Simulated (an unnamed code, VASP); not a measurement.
# LaSiIr: VASP beside the unnamed code, part 2 of 3

Aim: how closely do two programs agree when they are given the same cell, functional and k mesh? The cell is taken from a series of runs on this material, whose earlier steps may have relaxed, scaled, displaced or heated it; both programs get it as it stands.

VASP 6.6.1 and the unnamed code.

So far: The structure; VASP: relaxation of cell and atoms, PBE with D3(BJ).

## Step 3: unnamed code: relaxation of cell and atoms, PBE with D3(BJ)

Level of this step: the unnamed code beside VASP: Kohn-Sham DFT, plane waves, PBE with D3(BJ) (unnamed code).

The unnamed code runs on its default PAW (the set named soft_2) files.

The same cell, functional, mesh and smearing now go to the unnamed code, which takes its cutoff from its data sets.

The input, input.yaml:

```yaml
crystal:
  lattice:
    - [6.363, 0.0, 0.0]
    - [0.0, 6.363, 0.0]
    - [0.0, 0.0, 6.363]
  atoms:
    - { symbol: La, position: [0.1325, 0.1325, 0.1325] }
    - { symbol: La, position: [0.3675, 0.8675, 0.6325] }
    - { symbol: La, position: [0.6325, 0.3675, 0.8675] }
    - { symbol: La, position: [0.8675, 0.6325, 0.3675] }
    - { symbol: Si, position: [0.839, 0.839, 0.839] }
    - { symbol: Si, position: [0.661, 0.161, 0.339] }
    - { symbol: Si, position: [0.339, 0.661, 0.161] }
    - { symbol: Si, position: [0.161, 0.339, 0.661] }
    - { symbol: Ir, position: [0.423, 0.423, 0.423] }
    - { symbol: Ir, position: [0.077, 0.577, 0.923] }
    - { symbol: Ir, position: [0.923, 0.077, 0.577] }
    - { symbol: Ir, position: [0.577, 0.923, 0.077] }
kpoints:
  mp_grid: { grid: [6, 6, 6] }
hamiltonian:
  xc: pbe
  dispersion: d3bj
scf:
  occupations: { method: gaussian, width: 0.1 }
output:
  forces: true
  stress: true
  eigenvalues: true
  write_density: true
  write_potential: true
  elf: true
  volumetric_format: npy
relax:
  adjacent_minimum: "off"
  f_tol: 0.005
  max_steps: 60
  cell: { stress_tol: 0.03 }
```

On the command line:

```bash
> dft run input.yaml --threads 4 --pin off --max-ram 16384MiB --backend cpu --events-out ev --progress --plain --runs-dir out
```

Numbers of over 12 decimals in the logs are rounded to 6 here.

Output:

```text
Engine: dft, aarch64-unknown-linux-gnu
Pseudopotentials: kind: paw
Pseudopotential: La, paw, valence charge 11, recommended cutoff 420 eV (normal), La.paw
Pseudopotential: Si, paw, valence charge 4, recommended cutoff 420 eV (normal), Si.paw
Pseudopotential: Ir, paw, valence charge 17, recommended cutoff 420 eV (normal), Ir.paw
Functional definition: PBE
  parameter kappa = 0.804
  parameter beta = 0.066725
  exchange = pbe_x(kappa = kappa, mu = beta*pi^2/3)
  correlation = pbe_c(beta = beta)
Crystal: 12 atoms, lattice volume = 257.624 Å³
Basis set: ecut = 420 eV, 5041 PW (Γ), exchange–correlation on 90×90×90 points (8 copies of the dense FFT grid, shifted against one another)
Bands: 77, of which v1, the nominal top of the filled ones, is band 64 counted from 1 (63 counted from 0)
Symmetry: 12 space group operations
Space group: P213 (ITA 198), of the structure as read, at distance tolerance 6.4e-5 Å
k-points: 24 of 216 (time reversal used)
Non-local potential: La, projectors of the file, l = 0: 3, l = 1: 2, l = 2: 2, l = 3: 3
Non-local potential: Si, projectors of the file, l = 0: 2, l = 1: 2, l = 2: 2
Non-local potential: Ir, projectors of the file, l = 0: 3, l = 1: 2, l = 2: 2, l = 3: 1
PAW form: soft (Blöchl's): semilocal exchange-correlation on the pseudo side does not see the compensation charge
PAW one-centre angular grid: La, 590 points (default); XC on 64 Gauss nodes
PAW one-centre angular grid: Si, 110 points (default); XC on 64 Gauss nodes
PAW one-centre angular grid: Ir, 590 points (default); XC on 64 Gauss nodes
Initial density: superposition of atomic densities (neutral atoms: chi_scale 0, normalization atom), corrected by the library's trained network
Initial wavefunctions: pseudopotential atomic-orbital guess
Functional: x = pbe(κ = 0.804, μ = 0.219515), c = pbe(β = 0.066725)
SCF iter   1: F=—  HF=-75302.293280 eV  |F-HF|=—  |Δ(HF+E_count)|=         —  Δρ=2.96e-3  dr2=1.69e-2  ethr=1.77e-3  ⟨swp⟩=7.3  Hψ=7915  notcnv=0
preconditioner: auto → Kerker (q_TF=auto, 2.428 Å⁻¹)  [metal: Δε(μ)=0.082 eV  Ē_g=8.328 eV  σ=0.100 eV  W_gap=0.40  n_scr=80 (ndim 8)  ℏωp=21.7 eV  f_vac=0.000  D(μ)=4.47/eV (n_scr^D=26)]
SCF iter   2: F=—  HF=-75302.297450 eV  |F-HF|=—  |Δ(HF+E_count)|=   4.17e-3  Δρ=1.68e-3  dr2=4.45e-3  ethr=1.32e-5  ⟨swp⟩=2.2  Hψ=3685  notcnv=0
SCF iter   3: F=—  HF=-75302.298757 eV  |F-HF|=—  |Δ(HF+E_count)|=   1.31e-3  Δρ=6.26e-4  dr2=1.57e-3  ethr=3.48e-6  ⟨swp⟩=2.0  Hψ=2371  notcnv=0
SCF iter   4: F=—  HF=-75302.298768 eV  |F-HF|=—  |Δ(HF+E_count)|=   1.13e-5  Δρ=1.51e-4  dr2=5.94e-5  ethr=1.22e-6  ⟨swp⟩=2.0  Hψ=2337  notcnv=0
SCF iter   5: F=—  HF=-75302.298650 eV  |F-HF|=—  |Δ(HF+E_count)|=   1.18e-4  Δρ=5.51e-5  dr2=1.15e-5  ethr=4.64e-8  ⟨swp⟩=2.0  Hψ=3236  notcnv=0
SCF iter   6: F=—  HF=-75302.298651 eV  |F-HF|=—  |Δ(HF+E_count)|=   1.32e-6  Δρ=1.39e-5  dr2=5.75e-7  ethr=8.96e-9  ⟨swp⟩=2.4  Hψ=2338  notcnv=0
SCF iter   7: F=-75302.298652 eV  HF=-75302.298652 eV  |F-HF|=4.70e-9  |Δ(HF+E_count)|=   1.26e-7  Δρ=3.90e-6  dr2=4.68e-8  ethr=7.81e-11  ⟨swp⟩=18.9  Hψ=16052  notcnv=0
SCF 1 converged in 7 iterations: F = -75302.298652 eV  dr2 = 4.68e-8
  greatest PAW one-centre occupation: 1.000 electrons in one spin orbital (limit 2), on the Ir atom at site 10 (counted from 0), in its partial waves of l = 0
relax step   1: F+E_penalty+E_count = -75302.29865160 eV  Δ(F+E_penalty+E_count) = +0.000e0 eV  max|allowed force component| = 1.469e-1 eV/Å  Δτ_max = 0.0000 Å  P = +0.300 GPa  Ω = 257.624 Å³  (7 SCF iters, dr2 threshold 1.00e-7 eV, accepted)
Crystal: 12 atoms, lattice volume = 257.096 Å³
Basis set: ecut = 420 eV, 4945 PW (Γ), exchange–correlation on 90×90×90 points (8 copies of the dense FFT grid, shifted against one another)
Initial density: handed on by an earlier stage of this run
Initial wavefunctions: those handed on with the density
iter 1 solved again at ethr=2.28e-5 eV; its pass at ethr=3.10e-3 eV (dr2=2.91e-2 eV) is discarded
SCF iter   1: F=—  HF=-75302.333030 eV  |F-HF|=—  |Δ(HF+E_count)|=         —  Δρ=3.38e-3  dr2=3.00e-2  ethr=2.28e-5  ⟨swp⟩=2.0  Hψ=8683  notcnv=0
preconditioner: auto → Kerker (q_TF=auto, 2.429 Å⁻¹)  [metal: Δε(μ)=0.086 eV  Ē_g=8.324 eV  σ=0.100 eV  W_gap=0.41  n_scr=80 (ndim 8)  ℏωp=21.7 eV  f_vac=0.000  D(μ)=4.42/eV (n_scr^D=26)]
SCF iter   2: F=—  HF=-75302.326812 eV  |F-HF|=—  |Δ(HF+E_count)|=   6.22e-3  Δρ=1.85e-3  dr2=1.01e-2  ethr=2.28e-5  ⟨swp⟩=1.1  Hψ=1906  notcnv=0
SCF iter   3: F=—  HF=-75302.324350 eV  |F-HF|=—  |Δ(HF+E_count)|=   2.46e-3  Δρ=5.74e-4  dr2=1.48e-3  ethr=7.88e-6  ⟨swp⟩=2.0  Hψ=2611  notcnv=0
SCF iter   4: F=—  HF=-75302.324149 eV  |F-HF|=—  |Δ(HF+E_count)|=   2.01e-4  Δρ=1.98e-4  dr2=1.44e-4  ethr=1.16e-6  ⟨swp⟩=2.0  Hψ=2477  notcnv=0
SCF iter   5: F=—  HF=-75302.323995 eV  |F-HF|=—  |Δ(HF+E_count)|=   1.55e-4  Δρ=5.20e-5  dr2=9.54e-6  ethr=1.13e-7  ⟨swp⟩=2.0  Hψ=3101  notcnv=0
[...]
Initial wavefunctions: pseudopotential atomic-orbital guess (no wavefunctions were taken with the density)
iter 1 solved again at ethr=6.23e-7 eV; its pass at ethr=3.10e-3 eV (dr2=7.98e-4 eV) is discarded
SCF iter   1: F=—  HF=-75302.328703 eV  |F-HF|=—  |Δ(HF+E_count)|=         —  Δρ=4.06e-6  dr2=3.14e-8  ethr=6.23e-7  ⟨swp⟩=3.3  Hψ=12858  notcnv=0
eigensolver tolerance schedule: the retry pair's looser diagonalisation over-reported the residual by 25392.25 of it (diagonalisation noise at an unbounded share of the residual, at the tolerance the schedule requests for it); recorded, not acted on — ethr = c·dr2/N_el stays at c = 1.0e-1
preconditioner: auto → Kerker (q_TF=auto, 2.428 Å⁻¹)  [metal: Δε(μ)=0.079 eV  Ē_g=8.338 eV  σ=0.100 eV  W_gap=0.38  n_scr=80 (ndim 8)  ℏωp=21.7 eV  f_vac=0.000  D(μ)=4.38/eV (n_scr^D=26)]
SCF iter   2: F=—  HF=-75302.328553 eV  |F-HF|=—  |Δ(HF+E_count)|=   1.50e-4  Δρ=2.49e-6  dr2=1.35e-8  ethr=2.45e-11  ⟨swp⟩=4.0  Hψ=6080  notcnv=0
SCF iter   3: F=—  HF=-75302.328553 eV  |F-HF|=—  |Δ(HF+E_count)|=   5.57e-9  Δρ=9.43e-7  dr2=3.41e-9  ethr=1.06e-11  ⟨swp⟩=2.2  Hψ=2768  notcnv=0
SCF iter   4: F=—  HF=-75302.328553 eV  |F-HF|=—  |Δ(HF+E_count)|=  1.16e-10  Δρ=3.59e-7  dr2=4.15e-10  ethr=2.66e-12  ⟨swp⟩=2.0  Hψ=2500  notcnv=0
SCF iter   5: F=—  HF=-75302.328553 eV  |F-HF|=—  |Δ(HF+E_count)|=  7.28e-11  Δρ=1.77e-7  dr2=1.08e-10  ethr=1.00e-12  ⟨swp⟩=1.0  Hψ=1848  notcnv=0
SCF iter   6: F=-75302.328553 eV  HF=-75302.328553 eV  |F-HF|=5.82e-11  |Δ(HF+E_count)|=  2.91e-11  Δρ=3.00e-8  dr2=3.31e-12  ethr=1.00e-12  ⟨swp⟩=12.9  Hψ=10975  notcnv=0
SCF 5 converged in 6 iterations: F = -75302.328553 eV  dr2 = 3.31e-12
relax step   5: F+E_penalty+E_count = -75302.32855315 eV  Δ(F+E_penalty+E_count) = -3.510e-5 eV  max|allowed force component| = 3.823e-3 eV/Å  Δτ_max = 0.0000 Å  P = +0.007 GPa  Ω = 257.731 Å³  stress off target by 7.36e-3 GPa  SCF on the basis re-selected at this cell (its energy is not comparable with the rows above)  (6 SCF iters)
basis re-selected at this cell: Δ(F+E_penalty+E_count) = -3.510e-5 eV, ΔP = -0.000 GPa vs the last step (what re-selecting the basis moved, of the pressure what is left beyond the Pulay correction that the steps carried, after the strain that the cell walked since its last selection, with what the two solves' SCF thresholds leave and, on support functions, any second-order correction that the steps lacked; it is no m [...]
SCF converged after 6 iterations
Free energy (F): -75302.328553 eV
Harris-Foulkes:  -75302.328553 eV  (|F-HF|=5.82e-11)
Internal energy: -75302.306641 eV  (E = F + TS)
E sigma→0 (E₀):  -75302.317597 eV
Entropy (-TS):   -0.021913 eV (-1.826 meV/atom)
Fermi energy:    13.886843 eV
--- Per-component energies (eV) ---
  E_band       = -982.623393
  E_kinetic    = 3436.391805
  E_local      = -9293.432661  (includes V_loc(G=0)·N_el)
  E_nonlocal   = 782.704234
  E_hartree    = 3638.214266
  E_xc         = -1857.299933
  E_vxc        = -1987.126050  (∫ρ·V_xc dr)
  E_paw        = -60614.203357  (= ΣΔE_a)
  E_vpaw       = -1197.589659  (= ΣTr[D̂ρ^β])
  E_aug_tail   = 0.000304  (compensation charges beyond the density's cutoff)
  E_ewald      = -11388.931898
  E_disp       = -5.749400  (pairwise vdW)
  E_smearing   = -0.021913  (= −TS)
  E_closure    = 0.000000  (closes the sum)
  Σ components = -75302.328553   (vs F -75302.328553, Δ=0.00e0)
--- Forces (eV/Å), atoms counted from 1 ---
  atom   1  La    -0.00382279    -0.00382279    -0.00382279
  atom   2  La     0.00382279     0.00382279    -0.00382279
  atom   3  La    -0.00382279     0.00382279     0.00382279
  atom   4  La     0.00382279    -0.00382279     0.00382279
  atom   5  Si    -0.00260956    -0.00260956    -0.00260956
  atom   6  Si     0.00260956     0.00260956    -0.00260956
  atom   7  Si    -0.00260956     0.00260956     0.00260956
  atom   8  Si     0.00260956    -0.00260956     0.00260956
  atom   9  Ir    -0.00091389    -0.00091389    -0.00091389
  atom  10  Ir     0.00091389     0.00091389    -0.00091389
  atom  11  Ir    -0.00091389     0.00091389     0.00091389
  atom  12  Ir     0.00091389    -0.00091389     0.00091389
  max |Σ_I F_I| component: 6.49e-17 eV/Å
--- Stress (GPa, compression-positive) ---
        0.007363       0.000000      -0.000000
        0.000000       0.007363      -0.000000
       -0.000000      -0.000000       0.007363
  P = ⅓ Tr σ = 0.0074 GPa (0.074 kbar)
--- Band table (eV; the first three rows and the last of 24) ---
  k-point 0: bands = [... 60 lower, 13.4726, 13.4726, 13.4726, 13.7356, 13.7356, 14.8223, 14.8223, 14.8223, ... 9 higher]
  k-point 1: bands = [... 60 lower, 13.2290, 13.3681, 13.4256, 13.5132, 13.7745, 14.6504, 14.8309, 14.8729, ... 9 higher]
  k-point 2: bands = [... 60 lower, 13.0751, 13.0986, 13.2785, 13.4724, 13.8900, 14.5007, 14.6906, 14.8027, ... 9 higher]
  k-point 23: bands = [... 60 lower, 14.2037, 14.2037, 14.2037, 14.2037, 14.3845, 14.3845, 14.3845, 14.3845, ... 9 higher]
--- Relaxed structure (4 steps of the walk, 4 accepted, 1 SCFs on fresh bases) ---
  F+E_penalty+E_count = -75302.32855315 eV   max|allowed force component| = 3.823e-3 eV/Å   (the final SCF, on the basis selected at the relaxed cell)
  cell:  # Å, volume = 257.7313 Å³
    - [6.363886, 0, 0]
    - [0, 6.363886, 0]
    - [0, 0, 6.363886]
  atoms:
    - { symbol: La, position: [0.133260, 0.133260, 0.133260] }
    - { symbol: La, position: [0.366740, 0.866740, 0.633260] }
    - { symbol: La, position: [0.633260, 0.366740, 0.866740] }
    - { symbol: La, position: [0.866740, 0.633260, 0.366740] }
    - { symbol: Si, position: [0.839716, 0.839716, 0.839716] }
    - { symbol: Si, position: [0.660284, 0.160284, 0.339716] }
    - { symbol: Si, position: [0.339716, 0.660284, 0.160284] }
    - { symbol: Si, position: [0.160284, 0.339716, 0.660284] }
    - { symbol: Ir, position: [0.428023, 0.428023, 0.428023] }
    - { symbol: Ir, position: [0.071977, 0.571977, 0.928023] }
    - { symbol: Ir, position: [0.928023, 0.071977, 0.571977] }
    - { symbol: Ir, position: [0.571977, 0.928023, 0.071977] }
```

Wall time 81 s (4 threads of Arm Neoverse V2, shared host); peak memory 1 GiB.

The column dr2 measures how far the density is from self-consistency, as an energy; F and HF (Harris–Foulkes) agree once it is small.

## Step 4: Side by side

Known differences besides the potentials themselves: the data sets hold 128 valence electrons in the unnamed code (on its default PAW (the set named soft_2) files) and 96 in VASP; the cutoff is 420 eV in the unnamed code and 500 eV in VASP; the unnamed code adds a Pulay correction to the stress that steers its cell, VASP none. Total energies have different zeros and are not compared.

Compared:

| quantity | unnamed code | VASP | difference |
| --- | --- | --- | --- |
| volume (Å³) | 257.73 | 257.66 | +0.03 % |
| edge a after relaxation, in the typed setting (Å) | 6.364 | 6.363 | +0.01 % |

(Part 2 of 3 ends here.)

[Lines on the potential files, build, host, timing and source positions are cut from VASP's logs without a mark.]

[Logs are printed without paths, hosts, clocks, repeated set-up lines and the standing remarks that a program may print on its own settings, such as how far it seeks lower states.]

[Hosts, paths, dates, database ids (printed as entryN), source tags and the programs' standing remarks are cut or masked in the printed files.]

[VASP runs that did not converge can be left out without a line of their own.]
